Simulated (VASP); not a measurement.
## AlAg: equation of state with LDA

Crystal: AlAg.

```
Ag Al
1.0
     2.88632    0.00000    0.00000
    -1.44316    2.49963    0.00000
     0.00000    0.00000    4.37106
Ag Al
1 1
Direct
  0.66667 0.33333 0.00000
  0.00000 0.00000 0.50000
```

The cell comes from a database or a generator and needn't be the stable form of this composition.

* Program: VASP 6.6.1
* Task: equation of state
* Functional: LDA
* Potentials or basis: VASP PAW LDA potentials, release 64 (Ag, Al)
* Cutoff: 520 eV
* k mesh: 8 × 8 × 6
* Occupations: fermi-dirac, width 0.05 eV
* Spin: no spin polarisation

| Item | Value |
| --- | --- |
| Equilibrium volume | 15.78 Å³/atom |
| Bulk modulus at fixed shape and positions | 111 GPa |
| Pressure derivative of the bulk modulus | 5.0 (rough: it moves with the points fitted) |

Energy against volume, from the lowest point:
```csv
volume (Å³/atom),energy (meV/atom)
15.137,9.76
15.453,2.40
15.768,0.00
16.083,1.98
16.399,7.88
```

All runs of the series together: 48 s on 1 thread of Intel(R) Xeon(R) Platinum 8259CL CPU @ 2.50GHz (Skylake/Cascade Lake), with other jobs on the host.

Caveat: the cell was scaled at fixed shape and fractional positions, which overstates the stiffness of a crystal with free parameters, most of all of layers and chains.
